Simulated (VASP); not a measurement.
A run of VASP 6.6.1 is set up as follows.

The input INCAR:

```
PREC = Accurate
ENCUT = 520
EDIFF = 1E-7
ISMEAR = 0
SIGMA = 0.1
LREAL = Auto
LASPH = True
NELM = 60
ALGO = Fast
ISIF = 2
LWAVE = False
LCHARG = True
GGA = PE
LELF = True
LVHAR = True
NBANDS = 76
```

File KPOINTS:

```
regular mesh
0
Gamma
  2 2 2
```

Contents of POSCAR:

```
Mg15Au8
1.0
    6.0662320000      0.0000000000      0.0000000000
    0.0000000000      8.9693720000      0.0000000000
    0.0000000000      0.0000000000      8.1914970000
Mg Au
15 8
Direct
    0.8294695950      0.1170259189      0.0405325180
    0.7386146788      0.3556174278      0.5896109099
    0.3018081076      0.1300766653      0.4420148112
    0.1560517303      0.3739403383      0.9217958573
    0.4462870856      0.1304170459      0.7891307291
    0.0207034614      0.3752506864      0.2805112423
    0.8802269679     -0.0073645067      0.6397811047
    0.5221005395      0.3748767472      0.2272383180
    0.8216756299      0.6326903377      0.0797631984
    0.3016608992      0.6249348338      0.4197218164
    0.1789530964      0.8775691319      0.9310632721
    0.4774148104      0.6170976073      0.7640683992
    0.0271008428      0.8776383675      0.3007872676
    0.9752160814      0.6437146324      0.7084459654
    0.5288676727      0.8781721842      0.2372115866
    0.2740360079      0.1280877859      0.1122936381
    0.2344074542      0.3835531629      0.5993690775
    0.7531934156      0.1288491547      0.3662549104
    0.7005098058      0.3819693285      0.9175575600
    0.2851874112      0.6238074416      0.0894764412
    0.2953917687      0.8717865643      0.6059014610
    0.7597269607      0.6270386600      0.4136315987
    0.6834105586      0.8646468225      0.8942568129
```

Potentials or basis: VASP PAW PBE potentials, release 64 (Mg, Au).

Command:

```console
$ cat potpaw_PBE.64/Mg/POTCAR potpaw_PBE.64/Au/POTCAR > POTCAR
$ mpirun -np 1 vasp_std > vasp.out
```

Predict the largest force.

0.021 eV/Å.

What does it give for the band gap on the k mesh?

None (metal or under the smearing width).

Forces in eV/Å, atoms in the order of the input:
```
Mg  -0.005  0.004  0.001
Mg   0.009  0.002 -0.002
Mg   0.014  0.003 -0.001
Mg   0.001 -0.008  0.005
Mg   0.000  0.003  0.011
Mg  -0.001 -0.013 -0.006
Mg  -0.005  0.000  0.000
Mg  -0.002  0.000  0.004
Mg   0.006 -0.004  0.003
Mg  -0.016  0.001 -0.009
Mg   0.004  0.000  0.005
Mg   0.000  0.006  0.002
Mg   0.001  0.019  0.008
Mg   0.005  0.010 -0.003
Mg  -0.009 -0.001 -0.008
Au  -0.007 -0.002  0.001
Au   0.004  0.001  0.001
Au   0.009 -0.004  0.008
Au  -0.002 -0.003 -0.009
Au   0.004 -0.001  0.001
Au  -0.017 -0.009  0.004
Au  -0.004 -0.013 -0.009
Au   0.011  0.009 -0.005
```

Caveat: the k mesh is coarse (spacing up to 0.52 Å⁻¹), so the values aren't converged. The run has no spin-orbit coupling, so splittings on Au are missing.

Timing: the PBE single point behind this (23 atoms in its input) took 14 min of wall time on one MPI rank of Intel Xeon Platinum 8488C (Sapphire Rapids). The host was shared with other jobs.
